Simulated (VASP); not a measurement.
Wanted: the native input for a VASP 6.6.1 run.

| Quantity | Value |
| --- | --- |
| Task | md scan |
| Functional | PBEsol |
| Potentials or basis | VASP PAW PBE potentials, release 64 (Bi, Te) |
| Cutoff | 200 eV |
| k mesh | 10 × 10 × 10 |
| Occupations | methfessel-paxton, width 0.15 eV |
| Spin | no spin polarisation |
| Mode name | optical mode at Gamma along x |
| Step ang | 0.01 |
| Start ang | -0.04 |
| Mode mass amu | 79.2259 |
| Ladder | scan |
| Ladder role | point |
| Ladder axis | step (A) |
| Ladder value | 0.01 |
| Further INCAR settings | ALGO = Normal; EDIFF = 1e-07; ISYM = 0; IBRION = 0; POTIM = 1; NSW = 9 |

The structure of BiTe lies in POSCAR:

```
BiTe
1.0
    0.0000000000      3.2350000000      3.2350000000
    3.2350000000      0.0000000000      3.2350000000
    3.2350000000      3.2350000000      0.0000000000
Bi Te
1 1
Direct
    0.0023437839     -0.0023437839     -0.0023437839
    0.4961614037      0.5038385963      0.5038385963

    0.0037910704   0.0000000000   0.0000000000
   -0.0062089296   0.0000000000   0.0000000000
```

One way to write it, as run:

INCAR

```
GGA = PS ; PREC = Accurate
ENCUT = 200 ; EDIFF = 1E-7
ALGO = Normal ; LREAL = F
LASPH = T ; ISMEAR = 1
SIGMA = 0.15 ; ISYM = 0
LWAVE = F ; LCHARG = F
IBRION = 0 ; SMASS = -2
POTIM = 1 ; NSW = 9
NELMIN = 4 ; KPAR = 2
```

KPOINTS

```
Automatic mesh
0
Gamma
  10 10 10
  0 0 0
```

Potentials or basis: VASP PAW PBE potentials, release 64 (Bi, Te).

Run with:

```bash
$ cat potpaw_PBE.64/Bi/POTCAR potpaw_PBE.64/Te/POTCAR > POTCAR
$ mpirun -np 2 vasp_std > vasp.out
```

It took 52 s on 2 MPI ranks on Intel(R) Xeon(R) Platinum 8488C (Sapphire Rapids), with other jobs on the host, peak memory 0.28 GiB a rank.
